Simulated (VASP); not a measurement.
# Al2Pt: free energy less that at the narrowest width against gaussian width σ, fitted and tested on a withheld row

The database entry behind the starting cell differs from later determinations by our own check (0.1 to 0.3 % short, probably kX units), so it need not match the best structure at ambient conditions.

System: Al2Pt, 2 Al and 1 Pt in the cell. From the study “How smearing and PAW data sets change a VASP run on Al2Pt”.

Method: convergence of PBE results with the smearing; plane waves and PAW (VASP 6.6.1).

One cell and one 8×8×8 mesh.

The table, with one value held back:

```csv
Gaussian width σ (eV),free energy less that at the narrowest width (meV/atom)
0.01,0.00
0.05,-0.35
0.1,-1.27
0.2,?
0.5,-27.94
```

**Question.** Choose a law, fit it, and give the withheld free energy less that at the narrowest width (gaussian width σ = 0.2 eV).

**Law.** In a metal whose density of states N is smooth at the Fermi level, smearing lowers the free energy by N σ²/4; the slope and curvature of N add a term in σ⁴, so the fit is a parabola in s = σ². In symbols, F = c0 + c1 s + c2 s², with free energy less that at the narrowest width in meV/atom.

**Fit.** Least squares on 4 rows gives c0 = -0.0061076, c1 = -127.655 and c2 = 63.6772.

```csv
Gaussian width σ (eV),s,computed,fit,computed − fit
0.01,1.000e-4,0.00,-0.019,0.019
0.05,0.0025,-0.35,-0.325,-0.025
0.1,0.01,-1.27,-1.276,0.006
0.5,0.25,-27.94,-27.940,0.000
```

The linear term gives N = 0.51 states per eV and atom, an average over the width; on a finite mesh the narrowest widths see single levels, not a smooth N.

**Prediction.** At gaussian width σ = 0.2 eV, s = 0.04, so the law predicts -5.010 meV/atom. The computed value is -4.90 meV/atom, 0.110 above the prediction. The row lies between fitted rows, so this is an interpolation.

Measured cost of this study's runs, whether or not they are used above (VASP, SCF, PBE, Al2Pt, 3 atoms, k-mesh 8×8×8, cutoff 400 eV): 11 runs, 20 to 22 s each, on 4 MPI ranks of AMD EPYC 9R14 (Zen 4), shared host.

[Lines on the potential files, build, host, timing and source positions are cut from VASP's logs without a mark.]

[Logs are printed without paths, hosts, clocks, repeated set-up lines and the standing remarks that a program may print on its own settings, such as how far it seeks lower states.]

[Hosts, paths, dates, database ids (printed as entryN), source tags and the programs' standing remarks are cut or masked in the printed files.]

[A measured line is paired with the nearest computed mode of its activity, which favours agreement.]

[In band tables of VASP the shares of atoms and orbitals are scaled to a sum of 1 inside the atoms' spheres.]
